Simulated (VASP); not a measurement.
# ZrV2: the relaxed cell at several levels, part 2 of 3

Aim: relax ZrV2 at several levels and hold each cell against experiment. The start is a cell from a database of measured crystal structures.

VASP 6.6.1, plane waves and PAW; the level of theory is named at each step.

Still holding for the runs below: The k-mesh is coarse for a metal.

So far. Step 2 (Relaxation with PBEsol): It ends with forces that vanish by symmetry and a pressure of 0.04 GPa. The volume lies -7.5 % from that of the database's start, which holds the thermal and zero-point expansion of its experiment. The conventional cell has a = 7.260 Å. The moments are lost on the way, which shrinks a magnet's cell; a magnetic solution may have been missed.

## 3. Relaxation with LDA

This step: LDA, spin-polarised from a ferromagnetic start; plane waves and PAW (Zr_sv, V_sv) (VASP 6.6.1).

LDA, the lowest rung, knows the local density alone.

The input, INCAR:

```
SYSTEM = ZrV2
PREC = Accurate
ENCUT = 520
EDIFF = 1E-06
NELM = 100
ISMEAR = -1
SIGMA = 0.05
LREAL = .FALSE.
ALGO = Normal
GGA = CA
NBANDS = 55
ISPIN = 2
MAGMOM = 0 0 2 2 2 2
LASPH = .TRUE.
LMAXMIX = 4
LORBIT = 11
LWAVE = .FALSE.
LCHARG = .FALSE.
KPAR = 2
IBRION = 2
NSW = 60
ISIF = 3
EDIFFG = -0.01
```

The input, POSCAR:

```
ZrV2
1.0
    0.0000000000      3.7250000000      3.7250000000
    3.7250000000      0.0000000000      3.7250000000
    3.7250000000      3.7250000000      0.0000000000
Zr V
2 4
Direct
    0.0000000000      0.0000000000      0.0000000000
    0.2500000000      0.2500000000      0.2500000000
    0.6250000000      0.6250000000      0.6250000000
    0.1250000000      0.6250000000      0.6250000000
    0.6250000000      0.6250000000      0.1250000000
    0.6250000000      0.1250000000      0.6250000000
```

The input, KPOINTS:

```
Automatic mesh
0
Gamma
6 6 6
0 0 0
```

The projector-augmented-wave data sets are Zr_sv and V_sv (PBE family, release 64).

Run with:

```console
$ mpirun -np 2 vasp_std
```

Output:

```text
[banner, memory and clock lines left out]
running    2 mpi-ranks, on    1 nodes
 distrk:  each k-point on    1 cores,    2 groups
 distr:  one band on    1 cores,    1 groups

 POSCAR found type information on POSCAR ZrV
 POSCAR found :  2 types and       6 ions
 [... a notice as in an earlier step ...]

 LDA part: xc-table for (Slater(with rela. corr.)+CA(PZ))
 , standard interpolation
 POSCAR, INCAR and KPOINTS ok, starting setup
 FFT: planning ... GRIDC
 FFT: planning ... GRID_SOFT
 FFT: planning ... GRID
 WAVECAR not read
 entering main loop
       N       E                     dE             d eps       ncg     rms          rms(c)
DAV:   1     0.112346199796E+04    0.11235E+04   -0.43034E+04  3520   0.153E+03
DAV:   2    -0.195039282127E+00   -0.11237E+04   -0.10900E+04  3562   0.516E+02
DAV:   3    -0.603039411153E+02   -0.60109E+02   -0.56722E+02  5101   0.127E+02
DAV:   4    -0.634511322765E+02   -0.31472E+01   -0.31158E+01  4946   0.204E+01
DAV:   5    -0.635995217688E+02   -0.14839E+00   -0.14824E+00  4768   0.372E+00    0.416E+01
DAV:   6    -0.635359608954E+02    0.63561E-01   -0.70079E+01  4314   0.389E+01    0.168E+01
DAV:   7    -0.587754931833E+02    0.47605E+01   -0.22854E+01  4437   0.240E+01    0.122E+01
DAV:   8    -0.578569984897E+02    0.91849E+00   -0.56692E+00  4505   0.965E+00    0.403E+00
DAV:   9    -0.578458720513E+02    0.11126E-01   -0.20596E-01  4414   0.193E+00    0.170E+00
DAV:  10    -0.578519991202E+02   -0.61271E-02   -0.23773E-02  4719   0.545E-01    0.111E+00
DAV:  11    -0.578609130600E+02   -0.89139E-02   -0.17079E-02  4264   0.701E-01    0.391E-01
DAV:  12    -0.578609178522E+02   -0.47922E-05   -0.54955E-03  4610   0.268E-01    0.185E-01
DAV:  13    -0.578611840833E+02   -0.26623E-03   -0.34372E-04  4807   0.753E-02    0.147E-01
DAV:  14    -0.578618037716E+02   -0.61969E-03   -0.42114E-04  4607   0.666E-02    0.804E-02
DAV:  15    -0.578619711417E+02   -0.16737E-03   -0.16122E-04  4627   0.356E-02    0.383E-02
DAV:  16    -0.578620102606E+02   -0.39119E-04   -0.31644E-05  3930   0.177E-02    0.222E-02
DAV:  17    -0.578620237619E+02   -0.13501E-04   -0.12388E-05  3748   0.109E-02    0.890E-03
DAV:  18    -0.578620262564E+02   -0.24945E-05   -0.41435E-06  3364   0.695E-03    0.325E-03
DAV:  19    -0.578620261529E+02    0.10344E-06   -0.44791E-07  2124   0.341E-03
   1 F= -.57862026E+02 E0= -.57803324E+02  d E =-.578620E+02  mag=     0.0011
 curvature:   0.00 expect dE= 0.000E+00 dE for cont linesearch  0.000E+00
 trial: gam= 0.00000 g(F)=  0.327E-47 g(S)=  0.197E+01 ort = 0.000E+00 (trialstep = 0.100E+01)
 search vector abs. value=  0.197E+01
 bond charge predicted
       N       E                     dE             d eps       ncg     rms          rms(c)
DAV:   1    -0.114278374269E+03   -0.56416E+02   -0.12549E+03  3527   0.239E+02    0.101E+02
DAV:   2    -0.769377435397E+02    0.37341E+02   -0.33942E+02  3967   0.109E+02    0.355E+01
DAV:   3    -0.605781165508E+02    0.16360E+02   -0.68393E+01  4704   0.485E+01    0.172E+01
DAV:   4    -0.576189931660E+02    0.29591E+01   -0.17893E+01  4415   0.230E+01    0.121E+01
DAV:   5    -0.576748495099E+02   -0.55856E-01   -0.25829E+00  5303   0.619E+00    0.662E+00
DAV:   6    -0.576979264074E+02   -0.23077E-01   -0.96201E-01  4595   0.410E+00    0.209E+00
DAV:   7    -0.576593667906E+02    0.38560E-01   -0.24890E-01  5151   0.202E+00    0.639E-01
DAV:   8    -0.576597933519E+02   -0.42656E-03   -0.20093E-02  4744   0.602E-01    0.437E-01
DAV:   9    -0.576591060368E+02    0.68732E-03   -0.26967E-03  4009   0.282E-01    0.102E-01
DAV:  10    -0.576592016367E+02   -0.95600E-04   -0.79896E-04  4763   0.121E-01    0.770E-02
DAV:  11    -0.576590822168E+02    0.11942E-03   -0.27448E-04  4763   0.683E-02    0.151E-02
DAV:  12    -0.576590806311E+02    0.15857E-05   -0.15718E-05  3946   0.160E-02    0.893E-03
DAV:  13    -0.576590806328E+02   -0.16953E-08   -0.12091E-06  2605   0.582E-03
   2 F= -.57659081E+02 E0= -.57620238E+02  d E =0.202946E+00  mag=     0.0000
[...]
3 F= -.58365104E+02 E0= -.58317548E+02  d E =-.503078E+00  mag=     0.0000
 curvature:  -0.21 expect dE=-0.316E-03 dE for cont linesearch -0.316E-03
 ZBRENT: interpolating
 opt :   0.4837  next Energy=   -58.365389 (dE=-0.503E+00)
 bond charge predicted
       N       E                     dE             d eps       ncg     rms          rms(c)
DAV:   1    -0.583726360742E+02   -0.75322E-02   -0.14542E-01  3520   0.278E+00    0.986E-01
DAV:   2    -0.583779807581E+02   -0.53447E-02   -0.85675E-02  4384   0.158E+00    0.854E-01
DAV:   3    -0.583657173465E+02    0.12263E-01   -0.34860E-02  4464   0.871E-01    0.191E-01
DAV:   4    -0.583653815292E+02    0.33582E-03   -0.32348E-03  4336   0.266E-01    0.125E-01
DAV:   5    -0.583654003938E+02   -0.18865E-04   -0.13453E-04  4528   0.473E-02    0.659E-02
DAV:   6    -0.583654165513E+02   -0.16157E-04   -0.70410E-05  4890   0.245E-02    0.127E-02
DAV:   7    -0.583654178140E+02   -0.12628E-05   -0.19351E-06  2884   0.721E-03    0.320E-03
DAV:   8    -0.583654178783E+02   -0.64299E-07   -0.39136E-07  1942   0.381E-03
   4 F= -.58365418E+02 E0= -.58318101E+02  d E =-.503392E+00  mag=     0.0000
 curvature:  -0.19 expect dE=-0.418E-05 dE for cont linesearch -0.418E-05
 trial: gam=-0.00333 g(F)=  0.956E-48 g(S)=  0.221E-04 ort = 0.661E-02 (trialstep = 0.897E+00)
 search vector abs. value=  0.347E-09
 reached required accuracy - stopping structural energy minimisation
```

Run time: 4 min. Hardware: 2 MPI ranks of Intel Xeon Platinum 8488C (Sapphire Rapids), shared host; peak memory 0.6 GiB.

OUTCAR, selected parts (step 3):

```text
 Found     16 irreducible k-points:

   NELECT =      76.0000    total number of electrons

 E-fermi :   9.7241

 spin component 1
 k-point     1 :       0.0000    0.0000    0.0000
  band No.  band energies     occupation
    ...
     32       8.4035      1.00000
     33       8.8974      1.00000
     34       8.8974      1.00000
     35       9.1261      0.99999
     36       9.1261      0.99999
     37      10.2405      0.00003
     38      10.2405      0.00003
     39      10.2405      0.00003
     40      11.2405      0.00000
     41      11.2405      0.00000
    ...

 k-point     2 :       0.1667    0.0000    0.0000
  band No.  band energies     occupation
    ...
     32       8.4050      1.00000
     33       8.9713      1.00000
     34       8.9713      1.00000
     35       9.3358      0.99958
     36       9.3358      0.99958
     37       9.9321      0.01537
     38      10.0749      0.00090
     39      10.0749      0.00090
     40      11.2195      0.00000
     41      11.2612      0.00000
    ...

 k-point     3 :       0.3333    0.0000    0.0000
  band No.  band energies     occupation
    ...
     33       9.1017      1.00000
     34       9.1017      1.00000
     35       9.3294      0.99963
     36       9.3294      0.99963
     37       9.3671      0.99921
     38       9.9791      0.00606
     39       9.9791      0.00606
     40      10.5250      0.00000
     41      11.3682      0.00000
     42      11.3682      0.00000
    ...

 k-point     4 :       0.5000    0.0000    0.0000
  band No.  band energies     occupation
    ...
     33       9.0464      1.00000
     34       9.0464      1.00000
     35       9.2871      0.99984
     36       9.3050      0.99977
     37       9.3050      0.99977
     38       9.7790      0.25016
     39       9.8944      0.03215
     40       9.8944      0.03215
     41      11.6164      0.00000
     42      11.6164      0.00000
    ...

  Total       -0.0302719     -0.0302719     -0.0302719     -0.0000000      0.0000000     -0.0000000
  in kB       -0.5224160     -0.5224160     -0.5224160     -0.0000000      0.0000000     -0.0000000
  external PRESSURE =      -0.5224160 kB  Pullay stress =       0.0000000 kB

  energy-cutoff  :      520.00
  volume of cell :       92.84
      direct lattice vectors                 reciprocal lattice vectors
    -0.000000000  3.593917583  3.593917583    -0.139123947  0.139123947  0.139123947
     3.593917583 -0.000000000  3.593917583     0.139123947 -0.139123947  0.139123947
     3.593917583  3.593917583  0.000000000     0.139123947  0.139123947 -0.139123947

 POSITION                                       TOTAL-FORCE (eV/Angst)
 -----------------------------------------------------------------------------------
      3.59392      7.18784      3.59392         0.000000     -0.000000      0.000000
      1.79696      1.79696      1.79696        -0.000000      0.000000      0.000000
      4.49240      4.49240      4.49240        -0.000000     -0.000000     -0.000000
      4.49240      2.69544      2.69544        -0.000000     -0.000000     -0.000000
      2.69544      2.69544      4.49240        -0.000000     -0.000000     -0.000000
      2.69544      4.49240      2.69544        -0.000000     -0.000000     -0.000000
 -----------------------------------------------------------------------------------
    total drift:                                0.000000      0.000000      0.000000

  FREE ENERGIE OF THE ION-ELECTRON SYSTEM (eV)
  ---------------------------------------------------
  free  energy   TOTEN  =       -58.3654178783 eV

  energy  without entropy=      -58.2707850547  energy(sigma->0) =      -58.31810147

 total charge
# of ion       s       p       d       tot
------------------------------------------
    1        2.242   5.970   1.763   9.975
    2        2.242   5.970   1.763   9.975
    3        2.375   6.202   3.203  11.781
    4        2.375   6.202   3.203  11.781
    5        2.375   6.202   3.203  11.781
    6        2.375   6.202   3.203  11.781
--------------------------------------------------
tot         13.986  36.749  16.338  67.073

 magnetization (x)
# of ion       s       p       d       tot
------------------------------------------
    1        0.000   0.000   0.000   0.000
    2        0.000   0.000   0.000   0.000
    3        0.000   0.000  -0.000  -0.000
    4        0.000   0.000  -0.000  -0.000
    5        0.000   0.000  -0.000  -0.000
    6        0.000   0.000  -0.000  -0.000
--------------------------------------------------
tot          0.000   0.000   0.000   0.000

[... 9 parts as in an earlier step ...]

[... 4 further parts left out ...]
```

The PAW data sets were made with PBE, though LDA sets exist; this is a small mismatch. After so large a change of volume the plane waves of the start cell no longer fit, so the final stress carries a basis-set error.

Relaxation path:

| step | energy less that of the first step (eV) | largest force (eV/Å) | pressure (GPa) | volume (Å³) |
| --- | --- | --- | --- | --- |
| 1 | 0.0000 | 0.0000 | -14.02 | 103.37 |
| 2 | 0.2029 | 0.0000 | 24.01 | 82.41 |
| 3 | -0.5031 | 0.0000 | -0.43 | 93.06 |
| 4 | -0.5034 | 0.0000 | -0.05 | 92.84 |

| conventional cell, symmetrised | before | after | change |
| --- | --- | --- | --- |
| a (Å) | 7.450 | 7.188 | -3.5 % |
| b (Å) | 7.450 | 7.188 | -3.5 % |
| c (Å) | 7.450 | 7.188 | -3.5 % |
| volume (Å³/atom) | 17.23 | 15.47 | -10.2 % |

The relaxed structure:

```
Zr V
1.0
     0.00000    3.59392    3.59392
     3.59392    0.00000    3.59392
     3.59392    3.59392    0.00000
Zr V
2 4
Direct
  0.00000 0.00000 0.00000
  0.25000 0.25000 0.25000
  0.62500 0.62500 0.62500
  0.12500 0.62500 0.62500
  0.62500 0.62500 0.12500
  0.62500 0.12500 0.62500
```

Numbers from this step:

```yaml
free_energy_toten: -58.3654 eV
energy_at_zero_smearing: -58.3181 eV
fermi_energy: 9.724 eV
pressure: -0.05224 GPa
```

It ends at 15.47 Å³/atom, -10.2 % from the start, with -0.05 GPa left. The conventional cell has a = 7.188 Å. The moments are lost on the way, which shrinks a magnet's cell; a magnetic solution may have been missed.

## 4. Relaxation with PBE

This step: PBE, spin-polarised from a ferromagnetic start; plane waves and PAW (Zr_sv, V_sv) (VASP 6.6.1).

PBE, the usual starting point, adds the gradient of the density.

Edit INCAR of step 3 so:

```diff
@@ -9,3 +9,3 @@
 ALGO = Normal
-GGA = CA
+GGA = PE
 NBANDS = 55
```

POSCAR is that of step 3.

KPOINTS is that of step 3.

Run with:

```console
$ mpirun -np 2 vasp_std
```

Output:

```text
[banner, memory and clock lines left out]
running    2 mpi-ranks, on    1 nodes
[...]
LDA part: xc-table for (Slater+PW92), standard interpolation
 POSCAR, INCAR and KPOINTS ok, starting setup
[...]
entering main loop
       N       E                     dE             d eps       ncg     rms          rms(c)
DAV:   1     0.113197591514E+04    0.11320E+04   -0.43231E+04  3520   0.153E+03
DAV:   2     0.614566744888E+01   -0.11258E+04   -0.10921E+04  3562   0.517E+02
DAV:   3    -0.542091949355E+02   -0.60355E+02   -0.56927E+02  5148   0.127E+02
DAV:   4    -0.573558254435E+02   -0.31466E+01   -0.31155E+01  4906   0.204E+01
[...]
DAV:  20    -0.527283145540E+02   -0.16779E-04   -0.41129E-05  3894   0.170E-02    0.111E-02
DAV:  21    -0.527283215146E+02   -0.69606E-05   -0.16991E-04  4617   0.343E-02    0.187E-02
DAV:  22    -0.527283224341E+02   -0.91945E-06   -0.69947E-06  3281   0.110E-02
   1 F= -.52728322E+02 E0= -.52668355E+02  d E =-.527283E+02  mag=     0.0098
[...]
DAV:  12    -0.527223062171E+02    0.59731E-06   -0.48240E-06  3501   0.732E-03
   2 F= -.52722306E+02 E0= -.52670763E+02  d E =0.601622E-02  mag=     0.0010
 trial-energy change:    0.006016  1 .order    0.011334   -0.229690    0.252358
 step:   0.4930(harm=  0.4765)  dis= 0.00000  next Energy=   -52.785582 (dE=-0.573E-01)
[...]
N       E                     dE             d eps       ncg     rms          rms(c)
DAV:   1    -0.548282588621E+02   -0.21060E+01   -0.39676E+01  3520   0.456E+01    0.153E+01
DAV:   2    -0.577637367489E+02   -0.29355E+01   -0.32493E+01  4642   0.281E+01    0.165E+01
DAV:   3    -0.527791289107E+02    0.49846E+01   -0.17463E+01  4498   0.154E+01    0.253E+00
DAV:   4    -0.527814647092E+02   -0.23358E-02   -0.12195E+00  4472   0.428E+00    0.219E+00
[...]
DAV:   8    -0.527864110719E+02   -0.57169E-04   -0.23693E-04  4477   0.766E-02    0.384E-02
DAV:   9    -0.527864013342E+02    0.97377E-05   -0.60420E-05  4724   0.379E-02    0.106E-02
DAV:  10    -0.527864017192E+02   -0.38506E-06   -0.14050E-06  2621   0.620E-03
   3 F= -.52786402E+02 E0= -.52730684E+02  d E =-.580793E-01  mag=     0.0002
[...]
reached required accuracy - stopping structural energy minimisation
```

It took 3.5 min on 2 MPI ranks; peak memory 0.71 GiB; 7 min of CPU time.

From OUTCAR (step 4):

```text
  Total       -0.0168289     -0.0168289     -0.0168289      0.0000000      0.0000000     -0.0000000
  in kB       -0.2706409     -0.2706409     -0.2706409      0.0000000      0.0000000     -0.0000000
  external PRESSURE =      -0.2706409 kB  Pullay stress =       0.0000000 kB

 POSITION                                       TOTAL-FORCE (eV/Angst)
 -----------------------------------------------------------------------------------
      0.00000      0.00000      0.00000        -0.000000     -0.000000     -0.000000
      1.83972      1.83972      1.83972         0.000000      0.000000      0.000000
      4.59929      4.59929      4.59929         0.000000     -0.000000     -0.000000
      4.59929      2.75957      2.75957         0.000000     -0.000000     -0.000000
      2.75957      2.75957      4.59929         0.000000     -0.000000     -0.000000
      2.75957      4.59929      2.75957         0.000000     -0.000000     -0.000000
 -----------------------------------------------------------------------------------
    total drift:                                0.000000      0.000000      0.000000

  FREE ENERGIE OF THE ION-ELECTRON SYSTEM (eV)
  ---------------------------------------------------
  free  energy   TOTEN  =       -52.7864017192 eV

  energy  without entropy=      -52.6749657632  energy(sigma->0) =      -52.73068374

 magnetization (x)
# of ion       s       p       d       tot
------------------------------------------
    1        0.000   0.000  -0.000   0.000
    2        0.000   0.000  -0.000   0.000
    3        0.000   0.000   0.000   0.000
    4        0.000   0.000   0.000   0.000
    5        0.000   0.000   0.000   0.000
    6        0.000   0.000   0.000   0.000
--------------------------------------------------
tot          0.000   0.000   0.000   0.000

[... 2 parts as in an earlier step ...]

[... 2 further parts left out ...]
[key lines of the parts left out:]
E-fermi :   9.1486
```

Relaxation path:

| step | energy less that of the first step (eV) | largest force (eV/Å) | pressure (GPa) | volume (Å³) |
| --- | --- | --- | --- | --- |
| 1 | 0.0000 | 0.0000 | -4.78 | 103.37 |
| 2 | 0.0060 | 0.0000 | 5.67 | 95.87 |
| 3 | -0.0581 | 0.0000 | -0.03 | 99.63 |

| conventional cell, symmetrised | before | after | change |
| --- | --- | --- | --- |
| a (Å) | 7.450 | 7.359 | -1.2 % |
| b (Å) | 7.450 | 7.359 | -1.2 % |
| c (Å) | 7.450 | 7.359 | -1.2 % |
| volume (Å³/atom) | 17.23 | 16.60 | -3.6 % |

The relaxed structure:

```xyz
6
Lattice="0.0000 3.6794 3.6794 3.6794 0.0000 3.6794 3.6794 3.6794 0.0000" Properties=species:S:1:pos:R:3 pbc="T T T"
Zr    0.0000    0.0000    0.0000
Zr    1.8397    1.8397    1.8397
V     4.5993    4.5993    4.5993
V     4.5993    2.7596    2.7596
V     2.7596    2.7596    4.5993
V     2.7596    4.5993    2.7596
```

It ends at 16.60 Å³/atom, -3.6 % from the start, with -0.03 GPa left. The conventional cell has a = 7.359 Å. Against its usual tendency, PBE gives a cell smaller than the listed one. The moments are lost on the way, which shrinks a magnet's cell; a magnetic solution may have been missed.

[end of part 2 of 3]

[Lines on the potential files, build, host, timing and source positions are cut from VASP's logs without a mark.]

[Logs are printed without paths, hosts, clocks, repeated set-up lines and the standing remarks that a program may print on its own settings, such as how far it seeks lower states.]

[Hosts, paths, dates, database ids (printed as entryN), source tags and the programs' standing remarks are cut or masked in the printed files.]

[A measured line is paired with the nearest computed mode of its activity, which favours agreement.]

[In band tables of VASP the shares of atoms and orbitals are scaled to a sum of 1 inside the atoms' spheres.]
